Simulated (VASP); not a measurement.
# La2PI2 (P-3m1) in VASP: single point with r2SCAN

Aim: the single point of La2PI2 with r2SCAN.

Program: VASP 6.6.1. These are calculated values, not measurements. Logs are shortened: lines on timing, memory, paths and dates and some standing lists are left out, and cuts for length are marked.

**1. The cell of the first run**

The structure is trigonal, space group P-3m1 (No. 164). The conventional cell has a = 4.352 Å, b = 4.352 Å, c = 11.184 Å, α = 90.00°, β = 90.00°, γ = 120.00°. Within 4.6 Å of I (site symmetry 3m) lie 3 La at 3.29 Å and 9 I at 4.35 to 4.48 Å and 3 P at 4.51 Å. Within 3.9 Å of La (site symmetry 3m) lie 3 P at 2.98 Å and 3 I at 3.29 Å. P (site symmetry -3m) has 6 La at 2.98 Å within 3.9 Å.

**2. Single point, r2SCAN**

Contents of POSCAR:

```
La2PI2
1.0
    4.3523057307     -0.0000000029      0.0000000000
   -2.1761528628      3.7692073292      0.0000000000
    0.0000000000      0.0000000000     11.1835708908
I La P
2 2 1
Direct
    0.6666666667      0.3333333333      0.6655908318
    0.3333333333      0.6666666667      0.3344091682
    0.3333333333      0.6666666667      0.8560460625
    0.6666666667      0.3333333333      0.1439539375
    0.0000000000      0.0000000000      0.0000000000
```

Contents of INCAR.step1:

```
SYSTEM = La2PI2
PREC = Accurate
ENCUT = 520
ISMEAR = 0
SIGMA = 0.05
LREAL = .False.
LASPH = .True.
NELM = 60
NBANDS = 28
GGA = PE
ALGO = Normal
EDIFF = 1E-4
LWAVE = .True.
LCHARG = .False.
```

Contents of INCAR.step2:

```
SYSTEM = La2PI2
PREC = Accurate
ENCUT = 520
EDIFF = 1E-6
ISMEAR = 0
SIGMA = 0.05
LREAL = .False.
LASPH = .True.
NELM = 60
ALGO = Normal
ISIF = 2
LWAVE = .False.
LCHARG = .False.
METAGGA = R2SCAN
LMIXTAU = .True.
NBANDS = 28
ISTART = 1
```

Contents of KPOINTS:

```
regular mesh
0
Gamma
  9 9 4
  0 0 0
```

Potentials or basis: VASP PAW PBE potentials, release 64 (I, La, P).

On the command line:

```console
cat potpaw_PBE.64/I/POTCAR potpaw_PBE.64/La/POTCAR potpaw_PBE.64/P/POTCAR > POTCAR
cp INCAR.step1 INCAR
mpirun -np 1 vasp_std > vasp.out
cp INCAR.step2 INCAR
mpirun -np 1 vasp_std > vasp.out
```

OUTCAR:

```text
SYSTEM = La2PI2
   PREC = Accurate
   ENCUT = 520
   EDIFF = 1E-6
   ISMEAR = 0
   LREAL = .False.
   LASPH = .True.
   NELM = 60
   ISIF = 2
   METAGGA = R2SCAN
   ISTART = 1

 ion  position               nearest neighbor table
   1  0.667  0.333  0.666-   3 3.29   3 3.29   3 3.29
   2  0.333  0.667  0.334-   4 3.29   4 3.29   4 3.29
   3  0.333  0.667  0.856-   5 2.98   5 2.98   5 2.98   1 3.29   1 3.29   1 3.29
   4  0.667  0.333  0.144-   5 2.98   5 2.98   5 2.98   2 3.29   2 3.29   2 3.29
   5  0.000  0.000  0.000-   3 2.98   4 2.98   3 2.98   4 2.98   4 2.98   3 2.98

  LATTYP: Found a hexagonal cell.
 ALAT       =     4.3523057307
 C/A-ratio  =     2.5695738266

  Lattice vectors:

 A1 = (   4.3523057307,  -0.0000000029,   0.0000000000)
 A2 = (  -2.1761528628,   3.7692073292,   0.0000000000)
 A3 = (   0.0000000000,   0.0000000000,  11.1835708908)

Analysis of symmetry for initial positions (statically):
=====================================================================
 Subroutine PRICEL returns:
 Original cell was already a primitive cell.

 Routine SETGRP: Setting up the symmetry group for a
 hexagonal supercell.

 Subroutine GETGRP returns: Found 12 space group operations
 (whereof 12 operations were pure point group operations)
 out of a pool of 24 trial point group operations.

The static configuration has the point symmetry D_3d.

Analysis of symmetry for dynamics (positions and initial velocities):
=====================================================================
 Subroutine PRICEL returns:
 Original cell was already a primitive cell.

 Routine SETGRP: Setting up the symmetry group for a
 hexagonal supercell.

 Subroutine GETGRP returns: Found 12 space group operations
 (whereof 12 operations were pure point group operations)
 out of a pool of 24 trial point group operations.

The dynamic configuration has the point symmetry D_3d.

 Subroutine INISYM returns: Found 12 space group operations
 (whereof 12 operations are pure point group operations),
 and found     1 'primitive' translations

----------------------------------------------------------------------------------------

                                     Primitive cell

  volume of cell :     183.4636

  direct lattice vectors                    reciprocal lattice vectors
     4.352305731 -0.000000003  0.000000000     0.229763271  0.132653886  0.000000000
    -2.176152863  3.769207329  0.000000000     0.000000000  0.265307772  0.000000000
     0.000000000  0.000000000 11.183570891     0.000000000  0.000000000  0.089416879

  length of vectors
     4.352305731  4.352305731 11.183570891     0.265307772  0.265307772  0.089416879

  position of ions in fractional coordinates (direct lattice)
     0.666666667  0.333333333  0.665590832
     0.333333333  0.666666667  0.334409168
     0.333333333  0.666666667  0.856046062
     0.666666667  0.333333333  0.143953938
     0.000000000  0.000000000  0.000000000

  ion indices of the primitive-cell ions
   primitive index   ion index
                 1           1
                 2           2
                 3           3
                 4           4
                 5           5

----------------------------------------------------------------------------------------

 KPOINTS: regular mesh

Automatic generation of k-mesh.
 Grid dimensions read from file:
 generate k-points for:    9    9    4

 Generating k-lattice:

  Cartesian coordinates                     Fractional coordinates (reciprocal lattice)
     0.025529252  0.014739321  0.000000000     0.111111111 -0.000000000  0.000000000
     0.000000000  0.029478641  0.000000000     0.000000000  0.111111111  0.000000000
     0.000000000  0.000000000  0.022354220     0.000000000  0.000000000  0.250000000

  Length of vectors
     0.029478641  0.029478641  0.022354220

  Shift w.r.t. Gamma in fractional coordinates (k-lattice)
     0.000000000  0.000000000  0.000000000

 Subroutine IBZKPT returns following result:
 ===========================================

 Found     43 irreducible k-points:

 Following reciprocal coordinates:
            Coordinates               Weight
  0.000000  0.000000  0.000000      1.000000
  0.111111  0.000000  0.000000      6.000000
  0.222222  0.000000  0.000000      6.000000
  0.333333 -0.000000  0.000000      6.000000
  0.444444  0.000000  0.000000      6.000000
  0.111111  0.111111  0.000000      6.000000
[... 16 lines left out ...]
  0.222222  0.111111  0.250000     12.000000
 -0.111111  0.333333  0.250000     12.000000
 [... further k-points ...]
   k-points           NKPTS =     43   k-points in BZ     NKDIM =     43   number of bands    NBANDS=     28
   number of dos      NEDOS =    301   number of ions     NIONS =      5
   total plane-waves  NPLWV =  86016
   dimension x,y,z NGX =    32 NGY =   32 NGZ =   84
   dimension x,y,z NGXF=    64 NGYF=   64 NGZF=  168
   ions per type =               2   2   1
   NGX,Y,Z   is equivalent  to a cutoff of  12.22, 12.22, 12.49 a.u.
   NGXF,Y,Z  is equivalent  to a cutoff of  24.45, 24.45, 24.97 a.u.
 SYSTEM =  La2PI2
   PREC   = accura    normal or accurate (medium, high low for compatibility)
   ISTART =      1    job   : 0-new  1-cont  2-samecut
   ICHARG =      0    charge: 1-file 2-atom 10-const
   ISPIN  =      1    spin polarized calculation?
   LNONCOLLINEAR =      F non collinear calculations
   LSORBIT =      F    spin-orbit coupling
   LASPH  =      T    aspherical Exc in radial PAW
   ENCUT  =  520.0 eV  38.22 Ry    6.18 a.u.   8.09  8.09 20.79*2*pi/ulx,y,z
   NELM   =     60;   NELMIN=  2; NELMDL=  0     # of ELM steps
   EDIFF  = 0.1E-05   stopping-criterion for ELM
   LREAL  =      F    real-space projection
   EDIFFG = 0.1E-04   stopping-criterion for IOM
   NSW    =      0    number of steps for IOM
   IBRION =     -1    ionic relax: 0-MD 1-quasi-New 2-CG
   NFREE  =      0    steps in history (QN), initial steepest desc. (CG)
   ISIF   =      2    stress and relaxation
   ISYM   =      2    0-nonsym 1-usesym 2-fastsym
   POTIM  = 0.5000    time-step for ionic-motion
   TEBEG  =    0.0;   TEEND  =   0.0 temperature during run
   PSTRESS=    0.0 pullay stress
   NELECT =      41.0000    total number of electrons
   NUPDOWN=      -1.0000    fix difference up-down
   EMIN   =  10.00;   EMAX   =-10.00  energy-range for DOS
   EFERMI =   0.00;   METHOD = LEGACY
   ISMEAR =     0;   SIGMA  =   0.05  broadening in eV -4-tet -1-fermi 0-gaus
   EFERMI_NEDOS =   21; number of points for ismear=-14 and -15
   IALGO  =     38    algorithm
   IMIX   =      4    mixing-type and parameters
     AMIX     =   0.40;   BMIX     =  1.00
     AMIX_MAG =   1.60;   BMIX_MAG =  1.00
  volume/ion in A,a.u.               =      36.69       247.61
  Fermi-wavevector in a.u.,A,eV,Ry     =   0.993466  1.877378 13.428594  0.986974
  Thomas-Fermi vector in A             =   2.125349
   LORBIT       =      0    0 simple, 1 ext, 2 COOP (PROOUT), +10 PAW based schemes
   METAGGA = R2SCAN    functional components
   LHFCALC =     F    Hartree Fock is set to
   AEXX    =    0.0000 exact exchange contribution
   IVDW    =     0    specifies the selected vdW correction
   LEPSILON=     F    determine dielectric tensor
   LRPA    =     F    only Hartree local field effects (RPA)
 non-spin polarized calculation
 Gauss-broadening in eV      SIGMA  =   0.05
  energy-cutoff  :      520.00
  volume of cell :      183.46
 maximum number of plane-waves:      4976
   NGX = 17   NGY = 17   NGZ = 41

 number of electron      41.0000000 magnetization

 Free energy of the ion-electron system (eV)
  ---------------------------------------------------
  ext. energy  EPLUGINS =         0.00000000
  ---------------------------------------------------
  free energy    TOTEN  =      -126.78997132 eV

  energy without entropy =     -126.78510185  energy(sigma->0) =     -126.78753659

 E-fermi :   5.7726     XC(G=0):  -9.0105

 val. band max:        5.7521566399   @ k =   0.0000   0.2222   0.2500
 cond. band min:       5.7741585549   @ k =   0.2222   0.0000   0.2500
 fundamental gap:      0.0220019150
 Fermi energy:         5.7725857422

 k-point     1 :       0.0000    0.0000    0.0000
  band No.  band energies     occupation
      1     -28.6249      2.00000
      2     -28.5845      2.00000
      3     -12.2976      2.00000
      4     -11.8895      2.00000
      5     -11.7913      2.00000
      6     -11.7913      2.00000
[... 20 lines left out ...]
     27       7.6496      0.00000
     28       7.6742      0.00000

 k-point     2 :       0.1111    0.0000    0.0000
  band No.  band energies     occupation
      1     -28.6208      2.00000
      2     -28.5826      2.00000
      3     -12.2717      2.00000
      4     -11.9240      2.00000
      5     -11.8120      2.00000
      6     -11.8078      2.00000
[... 20 lines left out ...]
     27       7.6501      0.00000
     28       7.6667      0.00000

 k-point     3 :       0.2222    0.0000    0.0000
  band No.  band energies     occupation
      1     -28.6101      2.00000
      2     -28.5782      2.00000
      3     -12.2127      2.00000
      4     -12.0349      2.00000
      5     -11.9219      2.00000
      6     -11.8446      2.00000
[... 20 lines left out ...]
     27       7.6422      0.00000
     28       7.6895      0.00000

 k-point     4 :       0.3333   -0.0000    0.0000
  band No.  band energies     occupation
      1     -28.5969      2.00000
      2     -28.5741      2.00000
      3     -12.2344      2.00000
      4     -12.1135      2.00000
      5     -11.9928      2.00000
      6     -11.8824      2.00000
[... 578 lines left out ...]
     27       7.6482      0.00000
     28       7.6817      0.00000

 k-point    23 :       0.2222    0.1111    0.2500
  band No.  band energies     occupation
      1     -28.6014      2.00000
      2     -28.5753      2.00000
      3     -12.1925      2.00000
      4     -12.0886      2.00000
      5     -11.9934      2.00000
      6     -11.8713      2.00000
[... 20 lines left out ...]
     27       7.6521      0.00000
     28       7.7122      0.00000

 k-point    24 :      -0.1111    0.3333    0.2500
  band No.  band energies     occupation
      1     -28.6014      2.00000
      2     -28.5753      2.00000
      3     -12.1923      2.00000
      4     -12.0891      2.00000
      5     -11.9930      2.00000
      6     -11.8713      2.00000
[... 20 lines left out ...]
     27       7.6557      0.00000
     28       7.6969      0.00000

 [... further k-points ...]

------------------------ aborting loop because EDIFF is reached ----------------------------------------

  FORCE on cell =-STRESS in cart. coord.  units (eV):
  Direction    XX          YY          ZZ          XY          YZ          ZX
  --------------------------------------------------------------------------------------
  -------------------------------------------------------------------------------------
  Total       -0.1429077     -0.1429077     -0.0879803     -0.0000000      0.0000000     -0.0000000
  in kB       -1.2480046     -1.2480046     -0.7683266     -0.0000000      0.0000000     -0.0000000
  external PRESSURE =      -1.0881119 kB  Pullay stress =       0.0000000 kB

 VOLUME and BASIS-vectors are now :
 -----------------------------------------------------------------------------
  energy-cutoff  :      520.00
  volume of cell :      183.46
      direct lattice vectors                 reciprocal lattice vectors
     4.352305731 -0.000000003  0.000000000     0.229763271  0.132653886  0.000000000
    -2.176152863  3.769207329  0.000000000     0.000000000  0.265307772  0.000000000
     0.000000000  0.000000000 11.183570891     0.000000000  0.000000000  0.089416879

 POSITION                                       TOTAL-FORCE (eV/Angst)
 -----------------------------------------------------------------------------------
      2.17615      1.25640      7.44368         0.000000     -0.000000      0.004682
      0.00000      2.51280      3.73989        -0.000000      0.000000     -0.004682
      0.00000      2.51280      9.57365        -0.000000      0.000000      0.021291
      2.17615      1.25640      1.60992         0.000000     -0.000000     -0.021291
      0.00000      0.00000      0.00000         0.000000      0.000000      0.000000
 -----------------------------------------------------------------------------------
    total drift:                               -0.000000      0.000000     -0.000000

  FREE ENERGIE OF THE ION-ELECTRON SYSTEM (eV)
  ---------------------------------------------------
  free  energy   TOTEN  =      -126.7899713242 eV

  energy  without entropy=     -126.7851018528  energy(sigma->0) =     -126.78753659
```

Run time: 6.6 min. Hardware: 1 thread of Intel Xeon 6975P-C (Granite Rapids), shared host; peak memory 0.48 GiB.

What came out:

```yaml
Free_energy: -126.7900 eV
Pressure: -0.1 GPa
Largest_force: 0.021 eV/Å
Band_gap_on_the_k_mesh: zero (an odd number of electrons rules out a gap without spin polarisation)
```

Forces on the atoms (eV/Å):
```
I    0.000  0.000  0.005
I    0.000  0.000 -0.005
La   0.000  0.000  0.021
La   0.000  0.000 -0.021
P    0.000  0.000  0.000
```

Levels at points of the mesh, in eV from the Fermi level:
| k point | band 16 | band 17 | band 18 | band 19 | band 20 | band 21 | band 22 | band 23 | band 24 | band 25 |
| --- | --- | --- | --- | --- | --- | --- | --- | --- | --- | --- |
| (0.00, 0.00, 0.00) | -3.08 | -3.08 | -2.39 | -2.18 | -2.18 | 0.84 | 0.84 | 0.89 | 1.32 | 1.66 |
| (0.00, 0.00, 0.50) | -3.01 | -3.01 | -2.83 | -2.22 | -2.22 | 0.84 | 0.84 | 0.91 | 1.31 | 1.76 |

Caveat: the PAW data sets were made with another functional, which shifts forces and pressure a little; spin-orbit coupling is left out, which moves the levels of the heavy elements; an odd number of electrons without spin polarisation forces a metal; a magnetic or distorted state may lie lower.

The gap in the log of VASP goes by the Fermi energy; the results here count the filled bands.